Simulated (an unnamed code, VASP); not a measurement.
# CsAu in two plane-wave programs

One calculation is typed for both programs; each brings its own data sets and cutoff. How far apart do they land? The cell comes out of the VASP series on this material, whose earlier steps may have relaxed, scaled or displaced it; both programs get it as it stands.

Calculated with the unnamed code; plane waves, with VASP 6.6.1 beside it; relaxation of cell and atoms at PBEsol.

## Step 1: Set-up

It takes space group Pm-3m (No. 221, cubic). The conventional cell has a = 4.167 Å, b = 4.167 Å, c = 4.167 Å, α = 90.00°, β = 90.00°, γ = 90.00°. Au has 8 Cs at 3.61 Å nearest. Nearest to Cs lie 8 Au at 3.61 Å. Farther neighbours are not listed.

## Step 2: VASP: relaxation of cell and atoms, PBEsol

The relaxed volume is the usual yardstick between codes: its relative difference is about their pressure difference at one cell divided by the bulk modulus.

Lines of VASP's logs that name or quote its potential files are left out.

INCAR

```
SYSTEM = CsAu
PREC = Accurate
ENCUT = 450
EDIFF = 1E-06
NELM = 100
ISMEAR = 1
SIGMA = 0.15
LREAL = .FALSE.
ALGO = Normal
GGA = PS
NBANDS = 16
LASPH = .TRUE.
LORBIT = 11
LWAVE = .FALSE.
LCHARG = .FALSE.
KPAR = 4
IBRION = 2
NSW = 50
ISIF = 3
EDIFFG = -0.006
```

POSCAR

```
CsAu
1.0
    4.1673640147      0.0000000000      0.0000000000
    0.0000000000      4.1673640147      0.0000000000
    0.0000000000      0.0000000000      4.1673640147
Au Cs
1 1
Direct
    0.0000000000      0.0000000000      0.0000000000
    0.5000000000      0.5000000000      0.5000000000
```

KPOINTS

```
Automatic mesh
0
Gamma
10 10 10
0 0 0
```

PAW data sets: Au and Cs_sv (PBE family, release 64).

Started as:

```console
mpirun -np 4 vasp_std
```

Numbers of over 12 decimals in the logs are rounded to 6 here.

Log:

```text
[banner, memory and clock lines left out]
running    4 mpi-ranks, on    1 nodes
 distrk:  each k-point on    1 cores,    4 groups
 distr:  one band on    1 cores,    1 groups

 POSCAR found type information on POSCAR AuCs
 POSCAR found :  2 types and       2 ions
|                                                                             |
|               ----> ADVICE to this user running VASP <----                  |
|                                                                             |
|     You enforced a specific xc type in the INCAR file but a different       |
|     [... a line on the potential file left out ...]
|     I HOPE YOU KNOW WHAT YOU ARE DOING!                                     |
|                                                                             |

 LDA part: xc-table for (Slater+PW92), standard interpolation
 POSCAR, INCAR and KPOINTS ok, starting setup
 FFT: planning ... GRIDC
 FFT: planning ... GRID_SOFT
 FFT: planning ... GRID
 WAVECAR not read
 entering main loop
       N       E                     dE             d eps       ncg     rms          rms(c)
DAV:   1     0.101891138589E+03    0.10189E+03   -0.82038E+03  1856   0.945E+02
DAV:   2    -0.743805907812E+00   -0.10263E+03   -0.97573E+02  2384   0.192E+02
DAV:   3    -0.531389499799E+01   -0.45701E+01   -0.45628E+01  2184   0.420E+01
DAV:   4    -0.534578156244E+01   -0.31887E-01   -0.31885E-01  2256   0.383E+00
DAV:   5    -0.534605122090E+01   -0.26966E-03   -0.26966E-03  2240   0.346E-01    0.257E+00
DAV:   6    -0.523715558575E+01    0.10890E+00   -0.27894E-01  1928   0.375E+00    0.875E-01
DAV:   7    -0.521475793298E+01    0.22398E-01   -0.22444E-02  2184   0.972E-01    0.467E-01
DAV:   8    -0.521014444259E+01    0.46135E-02   -0.13882E-02  2128   0.795E-01    0.177E-01
DAV:   9    -0.521031057120E+01   -0.16613E-03   -0.95162E-04  2024   0.189E-01    0.159E-02
DAV:  10    -0.521031641689E+01   -0.58457E-05   -0.13738E-05  2320   0.240E-02    0.974E-03
DAV:  11    -0.521031943119E+01   -0.30143E-05   -0.52410E-06  2160   0.151E-02    0.141E-03
DAV:  12    -0.521031965596E+01   -0.22478E-06   -0.37927E-07  1384   0.365E-03
   1 F= -.52103197E+01 E0= -.52103226E+01  d E =-.521032E+01
 curvature:   0.00 expect dE= 0.000E+00 dE for cont linesearch  0.000E+00
 trial: gam= 0.00000 g(F)=  0.000E+00 g(S)=  0.682E-05 ort = 0.000E+00 (trialstep = 0.100E+01)
 search vector abs. value=  0.682E-05
 reached required accuracy - stopping structural energy minimisation
```

From OUTCAR (step 2):

```text
ion  position               nearest neighbor table
   1  0.000  0.000  0.000-
   2  0.500  0.500  0.500-

  LATTYP: Found a simple cubic cell.
 ALAT       =     4.1673640147

 Subroutine GETGRP returns: Found 48 space group operations
 (whereof 48 operations were pure point group operations)

The static configuration has the point symmetry O_h .

 Found     56 irreducible k-points:

   k-points           NKPTS =     56   k-points in BZ     NKDIM =     56   number of bands    NBANDS=     16

   dimension x,y,z NGX =    30 NGY =   30 NGZ =   30
   dimension x,y,z NGXF=    60 NGYF=   60 NGZF=   60

   ENCUT  =  450.0 eV  33.07 Ry    5.75 a.u.   7.21  7.21  7.21*2*pi/ulx,y,z

   NELECT =      20.0000    total number of electrons

 k-points in reciprocal lattice and weights: Automatic mesh
   0.00000000  0.00000000  0.00000000       0.001
   0.10000000  0.00000000  0.00000000       0.006
   0.20000000  0.00000000  0.00000000       0.006
   0.30000000  0.00000000  0.00000000       0.006
   0.40000000  0.00000000  0.00000000       0.006
   0.50000000  0.00000000  0.00000000       0.003
   0.10000000  0.10000000  0.00000000       0.012
   0.20000000  0.10000000  0.00000000       0.024
   0.30000000  0.10000000  0.00000000       0.024
[...]
0.50000000  0.50000000  0.40000000       0.006
   0.50000000  0.50000000  0.50000000       0.001

 average (electrostatic) potential at core
       1 -69.3219       2 -48.4828

 E-fermi :   2.4474

 k-point     1 :       0.0000    0.0000    0.0000
  band No.  band energies     occupation
    ...
      6      -0.4294      2.00000
      7      -0.4294      2.00000
      8       0.0564      2.00000
      9       0.0564      2.00000
     10       0.0564      2.00000
     11       6.2625      0.00000
     12       6.2625      0.00000
     13       9.0642      0.00000
     14       9.0642      0.00000
     15       9.0642      0.00000
    ...

 k-point     2 :       0.1000    0.0000    0.0000
  band No.  band energies     occupation
    ...
      6      -0.4180      2.00000
      7      -0.3785      2.00000
      8       0.0598      2.00000
      9       0.0598      2.00000
     10       0.0603      2.00000
     11       6.2427      0.00000
     12       6.2552      0.00000
     13       8.6198      0.00000
     14       8.6428      0.00000
     15       8.6428      0.00000
    ...

 k-point     3 :       0.2000    0.0000    0.0000
  band No.  band energies     occupation
    ...
      6      -0.3720      2.00000
      7      -0.2432      2.00000
      8       0.0696      2.00000
      9       0.0696      2.00000
     10       0.0704      2.00000
     11       5.7781      0.00000
     12       6.2351      0.00000
     13       7.9217      0.00000
     14       7.9217      0.00000
     15       8.4684      0.00000
    ...

  Total        0.0097059      0.0097059      0.0097059     -0.0000000      0.0000000     -0.0000000
  in kB        0.2148633      0.2148633      0.2148633     -0.0000000      0.0000000     -0.0000000
  external PRESSURE =       0.2148633 kB  Pullay stress =       0.0000000 kB

  energy-cutoff  :      450.00
  volume of cell :       72.37
      direct lattice vectors                 reciprocal lattice vectors
     4.167364015  0.000000000  0.000000000     0.239959839  0.000000000  0.000000000
     0.000000000  4.167364015  0.000000000     0.000000000  0.239959839  0.000000000
     0.000000000  0.000000000  4.167364015     0.000000000  0.000000000  0.239959839

 POSITION                                       TOTAL-FORCE (eV/Angst)
 -----------------------------------------------------------------------------------
      0.00000      0.00000      0.00000         0.000000      0.000000      0.000000
      2.08368      2.08368      2.08368         0.000000      0.000000      0.000000
 -----------------------------------------------------------------------------------
    total drift:                                0.000000     -0.000000     -0.000000

  FREE ENERGIE OF THE ION-ELECTRON SYSTEM (eV)
  ---------------------------------------------------
  free  energy   TOTEN  =        -5.2103196560 eV

  energy  without entropy=       -5.2103283673  energy(sigma->0) =       -5.21032256

 reached required accuracy - stopping structural energy minimisation

 total charge
# of ion       s       p       d       tot
------------------------------------------
    1        0.823   0.023   8.805   9.651
    2        1.854   4.654   0.058   6.565
--------------------------------------------------
tot          2.677   4.676   8.863  16.216

[... 3 further parts left out ...]
```

## Step 3: unnamed code: relaxation of cell and atoms, PBEsol

The unnamed code runs on its default PAW (the set named soft_2) files.

The same cell, functional, mesh and smearing now go to the unnamed code, which takes its cutoff from its data sets.

input.yaml

```yaml
crystal:
  lattice:
    - [4.1673640147, 0.0, 0.0]
    - [0.0, 4.1673640147, 0.0]
    - [0.0, 0.0, 4.1673640147]
  atoms:
    - { symbol: Au, position: [0.0, 0.0, 0.0] }
    - { symbol: Cs, position: [0.5, 0.5, 0.5] }
hamiltonian:
  xc: pbesol
  pseudopotentials: { kind: paw }
kpoints:
  mp_grid: { grid: [10, 10, 10] }
scf:
  occupations: { method: methfessel_paxton, width: 0.15 }
relax:
  f_tol: 0.01
  max_steps: 60
  cell: { stress_tol: 0.05 }
output:
  forces: true
  stress: true
  write_density: true
  write_potential: true
  elf: true
  volumetric_format: npy
```

Started as:

```console
dft run input.yaml --threads 4 --pin off --max-ram 9216MiB --backend cpu --events-out ev --progress --plain --runs-dir out
```

Log:

```text
Engine: dft, x86_64-unknown-linux-gnu
Pseudopotentials: kind: paw
Pseudopotential: Au, paw, valence charge 19, recommended cutoff 420 eV (normal), Au.paw
Pseudopotential: Cs, paw, valence charge 9, recommended cutoff 420 eV (normal), Cs.paw
Functional definition: PBEsol
  exchange = pbesol_x
  correlation = pbesol_c
Crystal: 2 atoms, lattice volume = 72.374 Å³
Basis set: ecut = 420 eV, 1365 PW (Γ), exchange–correlation on 60×60×60 points (8 copies of the dense FFT grid, shifted against one another)
Bands: 18, of which v1, the nominal top of the filled ones, is band 14 counted from 1 (13 counted from 0)
Symmetry: 48 space group operations
Space group: Pm-3m (ITA 221), of the structure as read, at distance tolerance 4.2e-5 Å
k-points: 56 of 1000
Non-local potential: Au, projectors of the file, l = 0: 3, l = 1: 2, l = 2: 2, l = 3: 1
Non-local potential: Cs, projectors of the file, l = 0: 3, l = 1: 2, l = 2: 2, l = 3: 2
PAW form: soft (Blöchl's): semilocal exchange-correlation on the pseudo side does not see the compensation charge
PAW frozen core: Au, regenerated for the run's functional, and the local potential with it (the file was generated under x = pbe(κ = 0.804, μ = 0.219515), c = pbe(β = 0.066725))
PAW frozen core: Cs, regenerated for the run's functional, and the local potential with it (the file was generated under x = pbe(κ = 0.804, μ = 0.219515), c = pbe(β = 0.066725))
PAW one-centre angular grid: Au, 590 points (default); XC on 64 Gauss nodes
PAW one-centre angular grid: Cs, 194 points (default); XC on 64 Gauss nodes
Initial density: superposition of atomic densities (neutral atoms: chi_scale 0, normalization atom), corrected by the library's trained network
Initial wavefunctions: pseudopotential atomic-orbital guess
Functional: x = pbesol(κ = 0.804, μ = 0.123457), c = pbesol(β = 0.046)
SCF iter   1: F=—  HF=-18593.235260 eV  |F-HF|=—  |Δ(HF+E_count)|=         —  Δρ=2.03e-3  dr2=4.17e-3  ethr=1.77e-3  ⟨swp⟩=5.2  Hψ=4827  notcnv=0
preconditioner: auto → Resta (q_TF=auto, 2.329 Å⁻¹)  ε∞=6.0  [insulator: Δε(μ)=0.789 eV  Ē_g=8.244 eV  σ=0.150 eV  W_gap=1.00  n_scr=18 (ndim 8)  ℏωp=18.5 eV  f_vac=0.000  D(μ)=-0.00/eV (n_scr^D=0)  ε∞_Penn≈6.0]
SCF iter   2: F=—  HF=-18593.235564 eV  |F-HF|=—  |Δ(HF+E_count)|=   3.04e-4  S|Δr|=    0.00e0  Δρ=9.79e-4  dr2=8.27e-4  ethr=1.49e-5  ⟨swp⟩=2.2  Hψ=1944  notcnv=0
SCF iter   3: F=—  HF=-18593.235591 eV  |F-HF|=—  |Δ(HF+E_count)|=   2.78e-5  S|Δr|=    0.00e0  Δρ=3.20e-4  dr2=9.54e-5  ethr=2.95e-6  ⟨swp⟩=2.2  Hψ=1573  notcnv=0
SCF iter   4: F=—  HF=-18593.235632 eV  |F-HF|=—  |Δ(HF+E_count)|=   4.03e-5  S|Δr|=    0.00e0  Δρ=6.96e-5  dr2=3.04e-6  ethr=3.41e-7  ⟨swp⟩=2.0  Hψ=1537  notcnv=0
SCF iter   5: F=—  HF=-18593.235636 eV  |F-HF|=—  |Δ(HF+E_count)|=   4.50e-6  S|Δr|=    0.00e0  Δρ=1.65e-5  dr2=2.18e-7  ethr=1.08e-8  ⟨swp⟩=2.0  Hψ=1554  notcnv=0
SCF iter   6: F=-18593.235636 eV  HF=-18593.235636 eV  |F-HF|=3.19e-8  |Δ(HF+E_count)|=   1.33e-7  S|Δr|=    0.00e0  Δρ=7.08e-6  dr2=4.40e-8  ethr=3.57e-10  ⟨swp⟩=8.5  Hψ=5986  notcnv=0
SCF 1 converged in 6 iterations: F = -18593.235636 eV  dr2 = 4.40e-8
  greatest PAW one-centre occupation: 1.001 electrons in one spin orbital (limit 2), on the Au atom at site 0 (counted from 0), in its partial waves of l = 0
relax step   1: F+E_penalty+E_count = -18593.23563630 eV  Δ(F+E_penalty+E_count) = +0.000e0 eV  max|allowed force component| = 2.104e-29 eV/Å  Δτ_max = 0.0000 Å  P = -0.062 GPa  Ω = 72.374 Å³  (6 SCF iters, dr2 threshold 1.00e-7 eV, accepted)
[...]
relax step   2: F+E_penalty+E_count = -18593.23567914 eV  Δ(F+E_penalty+E_count) = -4.284e-5 eV  max|allowed force component| = 5.095e-31 eV/Å  Δτ_max = 0.0000 Å  P = -0.038 GPa  Ω = 72.259 Å³  energy of the carried Pulay correction = +6.939e-6 eV  (5 SCF iters, dr2 threshold 9.56e-9 eV, accepted)
[...]
relax step   3: F+E_penalty+E_count = -18593.23567463 eV  Δ(F+E_penalty+E_count) = +4.511e-6 eV  max|allowed force component| = 3.484e-30 eV/Å  Δτ_max = 0.0000 Å  P = -0.038 GPa  Ω = 72.259 Å³  stress off target by 3.81e-2 GPa  SCF on the basis re-selected at this cell (its energy is not comparable with the rows above)  (6 SCF iters)
basis re-selected at this cell: Δ(F+E_penalty+E_count) = +4.511e-6 eV, ΔP = -0.000 GPa vs the last step (what re-selecting the basis moved, of the pressure what is left beyond the Pulay correction that the steps carried, after the strain that the cell walked since its last selection, with what the two solves' SCF thresholds leave and, on support functions, any second-order correction that the steps lacked; it is no m [...]
SCF converged after 6 iterations
Stability not checked: this state was not tested for a lower state beside it, because cold or Methfessel-Paxton smearing, or corrected tetrahedra, fill the levels in a way that the test cannot read (fill_not_monotonic; see scf.lower_state_search)
Free energy (F): -18593.235675 eV
Harris-Foulkes:  -18593.235675 eV  (|F-HF|=3.64e-12)
Internal energy: -18593.235676 eV  (E = F + TS)
E sigma→0 (E₀):  -18593.235675 eV
Entropy (-TS):   0.000002 eV (0.001 meV/atom)
Fermi energy:    8.136661 eV
Step filling:    the computed levels leave a gap of 0.7923 eV = 5.3 smearing widths at the electron count; against every level under it full and every level over it empty, smearing changes F+E_penalty+E_count by +1.19e-4 meV and its σ→0 estimate by -3.18e-4 meV
--- Per-component energies (eV) ---
  E_band       = -440.038251
  E_kinetic    = 751.393332
  E_local      = -3212.560054  (includes V_loc(G=0)·N_el)
  E_nonlocal   = 108.005944
  E_hartree    = 1351.199891
  E_xc         = -399.595022
  E_vxc        = -401.075786  (∫ρ·V_xc dr)
  E_paw        = -14550.252804  (= ΣΔE_a)
  E_vpaw       = -388.202709  (= ΣTr[D̂ρ^β])
  E_aug_tail   = 0.001365  (compensation charges beyond the density's cutoff)
  E_ewald      = -2641.881967
  E_core_change = 0.453639  (= ΣΔE_core)
  E_smearing   = 0.000002  (= −TS)
  E_closure    = 0.000000  (closes the sum)
  Σ components = -18593.235675   (vs F -18593.235675, Δ=0.00e0)
--- Forces (eV/Å), atoms counted from 1 ---
  atom   1  Au    -0.00000000    -0.00000000    -0.00000000
  atom   2  Cs     0.00000000    -0.00000000     0.00000000
  max |Σ_I F_I| component: 5.65e-30 eV/Å
--- Stress (GPa, compression-positive) ---
       -0.038102      -0.000000       0.000000
       -0.000000      -0.038102      -0.000000
        0.000000      -0.000000      -0.038102
  P = ⅓ Tr σ = -0.0381 GPa (-0.381 kbar)
--- Band table (eV; the first three rows and the last of 56) ---
  k-point 0: bands = [... 10 lower, 5.0225, 5.5102, 5.5102, 5.5102, 11.7307, 11.7307, 14.3948, 14.3948]
  k-point 1: bands = [... 10 lower, 5.0736, 5.5134, 5.5134, 5.5136, 11.7105, 11.7232, 13.9712, 14.0194]
  k-point 2: bands = [... 10 lower, 5.2092, 5.5226, 5.5227, 5.5227, 11.2402, 11.7027, 13.3423, 13.3423]
  k-point 55: bands = [... 10 lower, 5.5780, 5.7767, 5.7767, 7.7577, 9.0938, 9.0938, 9.0938, 17.1050]
--- Relaxed structure (2 steps of the walk, 2 accepted, 1 SCFs on fresh bases) ---
  F+E_penalty+E_count = -18593.23567463 eV   max|allowed force component| = 3.484e-30 eV/Å   (the final SCF, on the basis selected at the relaxed cell)
  cell:  # Å, volume = 72.2589 Å³
    - [4.165149, 0, 0]
    - [0, 4.165149, 0.0]
    - [0, 0.0, 4.165149]
  atoms:
    - { symbol: Au, position: [0, 0, 0.0] }
    - { symbol: Cs, position: [0.500000, 0.500000, 0.500000] }
```

Run time: 1.2 s. Hardware: 4 threads of AMD EPYC 9B45 (Zen 5), shared host; peak memory 0.49 GiB; 4.1 s of CPU time.

## Step 4: Differences

Known differences besides the PAW data sets themselves: both relaxations stop at a tolerance, which leaves soft axes loose, and VASP keeps its plane-wave basis; the data sets hold 28 valence electrons in the unnamed code (default PAW (the set named soft_2) files) and 20 in VASP; the cutoff is 420 eV in the unnamed code and 450 eV in VASP; the unnamed code makes its cores anew for this functional, VASP keeps those of its PBE data sets; the unnamed code adds a Pulay correction to the stress that steers its cell, VASP none. Total energies have different zeros and are not compared.

The two programs side by side:

```
                                         quantity  unnamed  VASP  difference
                                      volume (Å³)   72.26  72.37     -0.16 %
edge a after relaxation, in the typed setting (Å)   4.165  4.167     -0.06 %
```

The walks stopped with -0.04 GPa left in the unnamed code and 0.02 GPa in VASP; each walk ends within a tolerance, so the volume difference is uncertain by about these residues over the bulk modulus, most in soft cells.

## Step 5: Summary of results

```
difference in volume (relaxation of cell and atoms, PBEsol) : -0.16 %
```

**Reading.** The difference in volume is -0.16 % (relaxation of cell and atoms, PBEsol), within the 1.2 % picked in this series as the mark of a large difference, as far as the stopping tolerances let one tell. How closely two codes agree says nothing of how well the functional describes the real material.

[Lines on the potential files, build, host, timing and source positions are cut from VASP's logs without a mark.]

[Logs are printed without paths, hosts, clocks, repeated set-up lines and the standing remarks that a program may print on its own settings, such as how far it seeks lower states.]

[Hosts, paths, dates, database ids (printed as entryN), source tags and the programs' standing remarks are cut or masked in the printed files.]
